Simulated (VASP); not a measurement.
# Cr (Chromium): the relaxed cell at several levels, part 3 of 3

How close do the usual functionals, with and without dispersion, come to the cell of Cr (Chromium)? LASPH is on for some levels and off for others; the table marks which. The start is a cell from a database of measured crystal structures.

VASP 6.6.1, plane waves and PAW; the level of theory is named at each step.

Still holding for the runs below: The k-mesh is coarse for a metal.

So far, final volume (Å³): step 2 (relaxation, level LDA) 10.9; step 3 (relaxation, level PBEsol) 11.1; step 4 (relaxation, level PBE) 11.5; step 5 (relaxation, level r2SCAN) 11.4; step 6 (relaxation, level PBE + D3(BJ), PBE with D3(BJ)) 11.2.

**7. Relaxation with r2SCAN + rVV10**

This step: r2SCAN with rVV10, spin-polarised from a ferromagnetic start (one magnetic atom a cell); plane waves and PAW (Cr_pv) (VASP 6.6.1).

LUSE_VDW switches on a nonlocal correlation term for dispersion.

The input, INCAR:

```
SYSTEM = Cr
PREC = Accurate
ENCUT = 520
EDIFF = 1E-06
NELM = 100
ISMEAR = -1
SIGMA = 0.05
LREAL = .FALSE.
ALGO = Normal
METAGGA = R2SCAN
LUSE_VDW = .TRUE.
IVDW_NL = 2
BPARAM = 11.95
CPARAM = 0.0093
LASPH = .TRUE.
NBANDS = 12
ISPIN = 2
MAGMOM = 3
LMAXMIX = 4
LORBIT = 11
LWAVE = .FALSE.
LCHARG = .FALSE.
KPAR = 2
IBRION = 2
NSW = 60
ISIF = 3
EDIFFG = -0.01
```

The input, POSCAR:

```
Cr
1.0
   -1.4419500000      1.4419500000      1.4419500000
    1.4419500000     -1.4419500000      1.4419500000
    1.4419500000      1.4419500000     -1.4419500000
Cr
1
Direct
    0.0000000000      0.0000000000      0.0000000000
```

The input, KPOINTS:

```
Automatic mesh
0
Gamma
11 11 11
0 0 0
```

Potentials, in the order of the species: Cr_pv (PBE family, release 64).

Launch:

```console
$ mpirun -np 2 vasp_std
```

What it wrote:

```text
[banner, memory and clock lines left out]
running    2 mpi-ranks, on    1 nodes
[...]
|                                                                             |
|               ----> ADVICE to this user running VASP <----                  |
|                                                                             |
|     You have switched on vdW-DFT.                                           |
|     This routine was written and supplied by Jiri Klimes. We recommend      |
|     that you carefully read and cite the following publications:            |
|       J. Klimes, D.R. Bowler, A. Michelides                                 |
|          J. Phys.: Cond Matt. 22 022201 (2010)                              |
|       J. Klimes, D.R. Bowler, A. Michelides                                 |
|          Phys. Rev. B. 83, 195131 (2011)                                    |
|     and references therein.                                                 |
|                                                                             |

[...]
Total rVV10 correction in eV:      0.2591498    12.4946285
Total rVV10 correction in eV:      0.2591498    12.4946285
DAV:  15    -0.145127808836E+02   -0.26523E-05   -0.46496E-06  2244   0.141E-02    0.546E-03
Total rVV10 correction in eV:      0.2591492    12.4946285
Total rVV10 correction in eV:      0.2591492    12.4946285
DAV:  16    -0.145127819534E+02   -0.10698E-05   -0.18128E-06  1360   0.787E-03    0.317E-03
Total rVV10 correction in eV:      0.2591493    12.4946285
Total rVV10 correction in eV:      0.2591493    12.4946285
DAV:  17    -0.145127821475E+02   -0.19412E-06   -0.15128E-07  1344   0.433E-03
Total rVV10 correction in eV:      0.2591516    12.4946285
Total rVV10 correction in eV:      0.2591516    12.4946285
Total rVV10 correction in eV:      0.2591493    12.4946285
Total rVV10 correction in eV:      0.2591493    12.4946285
   1 F= -.14512782E+02 E0= -.14508551E+02  d E =-.145128E+02  mag=     0.0026
[... from here on, the cycles between the ionic steps are left out ...]
   2 F= -.14422393E+02 E0= -.14418906E+02  d E =0.903889E-01  mag=    -0.0000
   3 F= -.14548036E+02 E0= -.14544170E+02  d E =-.352539E-01  mag=    -0.0000
   4 F= -.14548084E+02 E0= -.14544230E+02  d E =-.353017E-01  mag=    -0.0000
[...]
reached required accuracy - stopping structural energy minimisation
```

Run time: 3.1 min. Hardware: 2 MPI ranks of AMD EPYC 7R43, shared host; peak memory 0.33 GiB.

Parts of OUTCAR (step 7):

```text
  Total       -0.0046250     -0.0046250     -0.0046250     -0.0000000      0.0000000     -0.0000000
  in kB       -0.6564039     -0.6564039     -0.6564039     -0.0000000      0.0000000     -0.0000000
  external PRESSURE =      -0.6564039 kB  Pullay stress =       0.0000000 kB

 POSITION                                       TOTAL-FORCE (eV/Angst)
 -----------------------------------------------------------------------------------
      0.00000      0.00000      0.00000         0.000000      0.000000     -0.000000
 -----------------------------------------------------------------------------------
    total drift:                                0.000000     -0.000000      0.000000

  FREE ENERGIE OF THE ION-ELECTRON SYSTEM (eV)
  ---------------------------------------------------
  free  energy   TOTEN  =       -14.5480838286 eV

  energy  without entropy=      -14.5403760336  energy(sigma->0) =      -14.54422993

[... 3 parts as in an earlier step ...]

[... 2 further parts left out ...]
[key lines of the parts left out:]
E-fermi :  11.2018
```

It ends at 11.29 Å³/atom, -5.9 % from the start, with -0.07 GPa left. The conventional cell has a = 2.826 Å. Against plain r2SCAN, the dispersion term moves a by -0.2 %.

**8. Relaxation with SCAN**

This step: SCAN, spin-polarised from a ferromagnetic start (one magnetic atom a cell); plane waves and PAW (Cr_pv) (VASP 6.6.1).

SCAN adds the kinetic-energy density; it is numerically more delicate than r2SCAN.

Changes to INCAR since step 7:

```diff
@@ -9,7 +9,3 @@
 ALGO = Normal
-METAGGA = R2SCAN
-LUSE_VDW = .TRUE.
-IVDW_NL = 2
-BPARAM = 11.95
-CPARAM = 0.0093
+METAGGA = SCAN
 LASPH = .TRUE.
```

POSCAR is that of step 7.

KPOINTS is that of step 7.

Launch:

```console
$ mpirun -np 2 vasp_std
```

What it wrote:

```text
[... set-up lines as in an earlier step ...]
 entering main loop
       N       E                     dE             d eps       ncg     rms          rms(c)
DAV:   1     0.759138428947E+02    0.75914E+02   -0.70870E+03  2736   0.117E+03
DAV:   2    -0.193371252513E+02   -0.95251E+02   -0.91306E+02  2752   0.307E+02
DAV:   3    -0.207587848708E+02   -0.14217E+01   -0.14064E+01  2956   0.453E+01
DAV:   4    -0.207668314278E+02   -0.80466E-02   -0.80460E-02  2888   0.339E+00
[...]
DAV:  16    -0.183478833128E+02   -0.81430E-05   -0.31195E-06  2756   0.231E-02    0.980E-03
DAV:  17    -0.183478816759E+02    0.16369E-05   -0.21493E-06  2612   0.151E-02    0.275E-03
DAV:  18    -0.183478814903E+02    0.18566E-06   -0.25155E-07  1440   0.510E-03
   1 F= -.18347881E+02 E0= -.18343963E+02  d E =-.183479E+02  mag=     0.0004
[...]
N       E                     dE             d eps       ncg     rms          rms(c)
DAV:   1    -0.236055732996E+02   -0.52577E+01   -0.76551E+01  2688   0.149E+02    0.259E+01
[...]
DAV:  11    -0.182360946296E+02    0.54170E-06   -0.24395E-08  1352   0.236E-03
   2 F= -.18236095E+02 E0= -.18232833E+02  d E =0.111787E+00  mag=    -0.0000
 trial-energy change:    0.111787  1 .order    0.132682   -0.209458    0.474822
 step:   0.3477(harm=  0.3061)  dis= 0.00000  next Energy=   -18.385169 (dE=-0.373E-01)
[...]
N       E                     dE             d eps       ncg     rms          rms(c)
DAV:   1    -0.210527582081E+02   -0.28167E+01   -0.39548E+01  2688   0.120E+02    0.400E+01
DAV:   2    -0.184513560577E+02    0.26014E+01   -0.82064E+00  2776   0.434E+01    0.127E+01
DAV:   3    -0.184152708976E+02    0.36085E-01   -0.16471E-01  2720   0.518E+00    0.893E+00
DAV:   4    -0.184316716197E+02   -0.16401E-01   -0.33495E-01  2864   0.873E+00    0.278E+00
[...]
DAV:  11    -0.183886208990E+02    0.11475E-05   -0.49823E-07  1432   0.131E-02    0.533E-03
DAV:  12    -0.183886195083E+02    0.13907E-05   -0.63574E-07  1616   0.139E-02    0.130E-03
DAV:  13    -0.183886189486E+02    0.55968E-06   -0.12443E-07  1344   0.470E-03
   3 F= -.18388619E+02 E0= -.18385091E+02  d E =-.407375E-01  mag=    -0.0000
[...]
reached required accuracy - stopping structural energy minimisation
```

Wall time 2.8 min (2 MPI ranks); peak memory 0.23 GiB.

OUTCAR, selected parts (step 8):

```text
  Total        0.0016981      0.0016981      0.0016981      0.0000000     -0.0000000      0.0000000
  in kB        0.2411684      0.2411684      0.2411684      0.0000000     -0.0000000      0.0000000
  external PRESSURE =       0.2411684 kB  Pullay stress =       0.0000000 kB

 POSITION                                       TOTAL-FORCE (eV/Angst)
 -----------------------------------------------------------------------------------
      0.00000      0.00000      0.00000        -0.000000      0.000000      0.000000
 -----------------------------------------------------------------------------------
    total drift:                               -0.000000     -0.000000      0.000000

  FREE ENERGIE OF THE ION-ELECTRON SYSTEM (eV)
  ---------------------------------------------------
  free  energy   TOTEN  =       -18.3886189486 eV

  energy  without entropy=      -18.3815636302  energy(sigma->0) =      -18.38509129

[... 3 parts as in an earlier step ...]

[... 2 further parts left out ...]
[key lines of the parts left out:]
E-fermi :  11.1279
```

It ends at 11.28 Å³/atom, -5.9 % from the start, with 0.02 GPa left. The conventional cell has a = 2.826 Å.

**9. Relaxation with revPBE + D3(BJ)**

This step: revPBE with D3(BJ), spin-polarised from a ferromagnetic start (one magnetic atom a cell); plane waves and PAW (Cr_pv) (VASP 6.6.1).

revPBE by itself binds more weakly than PBE and expands cells; dispersion terms fitted to it are the larger for that.

Changes to INCAR since step 8:

```diff
@@ -9,4 +9,4 @@
 ALGO = Normal
-METAGGA = SCAN
-LASPH = .TRUE.
+GGA = RE
+IVDW = 12
 NBANDS = 12
```

POSCAR is that of step 8.

KPOINTS is that of step 8.

Launch:

```console
$ mpirun -np 2 vasp_std
```

What it wrote:

```text
[... set-up lines as in an earlier step ...]
 entering main loop
       N       E                     dE             d eps       ncg     rms          rms(c)
DAV:   1     0.839091879813E+02    0.83909E+02   -0.69521E+03  2736   0.114E+03
DAV:   2    -0.798385160859E+01   -0.91893E+02   -0.88415E+02  2748   0.298E+02
DAV:   3    -0.927550600863E+01   -0.12917E+01   -0.12727E+01  2988   0.422E+01
DAV:   4    -0.928245856633E+01   -0.69526E-02   -0.69517E-02  2908   0.311E+00
[...]
DAV:  12    -0.908290363765E+01    0.41545E-05   -0.46077E-06  2752   0.197E-02    0.531E-03
DAV:  13    -0.908290262192E+01    0.10157E-05   -0.84444E-07  1708   0.108E-02    0.191E-03
DAV:  14    -0.908290246277E+01    0.15916E-06   -0.33321E-08  1352   0.241E-03
   1 F= -.99925589E+01 E0= -.99876675E+01  d E =-.999256E+01  mag=    -0.0000
[...]
2 F= -.98673860E+01 E0= -.98632692E+01  d E =0.125173E+00  mag=    -0.0000
[...]
3 F= -.10046939E+02 E0= -.10042459E+02  d E =-.543799E-01  mag=     0.0000
[...]
4 F= -.10047023E+02 E0= -.10042556E+02  d E =-.544645E-01  mag=    -0.0000
[...]
reached required accuracy - stopping structural energy minimisation
```

It took 27 s on 2 MPI ranks; peak memory 0.24 GiB.

OUTCAR, selected parts (step 9):

```text
 Edisp (eV)   -0.98304

 Edisp (eV)   -0.98557

  Total      -0.00956    -0.00956    -0.00956     0.00000    -0.00000     0.00000
  in kB      -1.37832    -1.37832    -1.37832     0.00000    -0.00000     0.00000
  external pressure =       -1.38 kB  Pullay stress =        0.00 kB

 POSITION                                       TOTAL-FORCE (eV/Angst)
 -----------------------------------------------------------------------------------
      1.40571      1.40571     -1.40571        -0.000000      0.000000     -0.000000
 -----------------------------------------------------------------------------------
    total drift:                               -0.000000     -0.000000      0.000000

  FREE ENERGIE OF THE ION-ELECTRON SYSTEM (eV)
  ---------------------------------------------------
  free  energy   TOTEN  =       -10.0470234497 eV

  energy  without entropy=      -10.0380879690  energy(sigma->0) =      -10.04255571

 magnetization (x)
# of ion       s       p       d       tot
------------------------------------------
    1        0.000   0.000  -0.000   0.000

[... 2 parts as in an earlier step ...]

[... 2 further parts left out ...]
[key lines of the parts left out:]
E-fermi :  11.6030
```

It ends at 11.11 Å³/atom, -7.4 % from the start, with -0.14 GPa left. The conventional cell has a = 2.811 Å.

**10. The cells as a table**

This step: relaxed cells at several levels; plane waves and PAW (VASP 6.6.1).

This step runs nothing: it gathers the runs above.

Lengths are those of the conventional cell; cost is the wall time of each run, as given at its step, times its ranks, without the set-up around it; LASPH differs between rows, which moves results and costs too. Results by level, by row:

```csv
level,volume (Å³/atom),change from the start (%),a (Å),largest site moment (μB),cost (core minutes),LASPH
LDA,10.86,-9.4,2.79,0,1.23,off
PBEsol,11.14,-7.1,2.814,0,0.867,off
PBE,11.54,-3.8,2.847,0,0.8,off
r2SCAN,11.36,-5.3,2.832,0,5.07,on
PBE + D3(BJ),11.23,-6.3,2.822,0,0.9,off
r2SCAN + rVV10,11.29,-5.9,2.826,0,6.23,on
SCAN,11.28,-5.9,2.826,0,5.5,on
revPBE + D3(BJ),11.11,-7.4,2.811,0,0.9,off
```

**11. Outcome**

```
volume, LDA             : 10.86 Å³/atom
volume, PBEsol          : 11.14 Å³/atom
volume, PBE             : 11.54 Å³/atom
volume, r2SCAN          : 11.36 Å³/atom
volume, PBE + D3(BJ)    : 11.23 Å³/atom
volume, r2SCAN + rVV10  : 11.29 Å³/atom
volume, SCAN            : 11.28 Å³/atom
volume, revPBE + D3(BJ) : 11.11 Å³/atom
```

**Reading.** For Cr (Chromium) the levels give volumes between 10.86 Å³/atom (LDA) and 11.54 Å³/atom (PBE), a spread of 6.2 %, while the cost of the finished runs spans a factor of 7.8. Against the volume of the start, a cell from experiment, PBE comes nearest (-3.8 %) and LDA lies farthest (-9.4 %); thermal expansion is in that cell alone. The costs hold the number of ionic steps as well as the price of the functional. All runs lost the moments they were started with, so they describe a non-magnetic state; an order that doesn't fit this cell would change the volume. Adding D3(BJ) to PBE changes the volume by -2.7 % (a by -0.9 %). Adding rVV10 to r2SCAN changes the volume by -0.6 % (a by -0.2 %). Pairwise corrections of the D and TS kind ignore the screening in a metal, so they may overbind here. Within 0.02 Å all end in space group Im-3m; the runs can't lower the symmetry of the start. The k-sampling is coarse for a metal, so the Fermi level, moments, pressures and the shape of the cell carry errors. Only the typed magnetic starts were tried, so the magnetic ground state may differ and with it the other results. LASPH is on for some levels and off for others, so differences between them are not the functional's alone. Each is a single relaxation on the plane waves of the start cell, so larger changes of volume carry a basis-set error that was not tested here. Zero-point and thermal expansion are not included.

[Lines on the potential files, build, host, timing and source positions are cut from VASP's logs without a mark.]

[Logs are printed without paths, hosts, clocks, repeated set-up lines and the standing remarks that a program may print on its own settings, such as how far it seeks lower states.]

[Hosts, paths, dates, database ids (printed as entryN), source tags and the programs' standing remarks are cut or masked in the printed files.]

[A measured line is paired with the nearest computed mode of its activity, which favours agreement.]

[In band tables of VASP the shares of atoms and orbitals are scaled to a sum of 1 inside the atoms' spheres.]
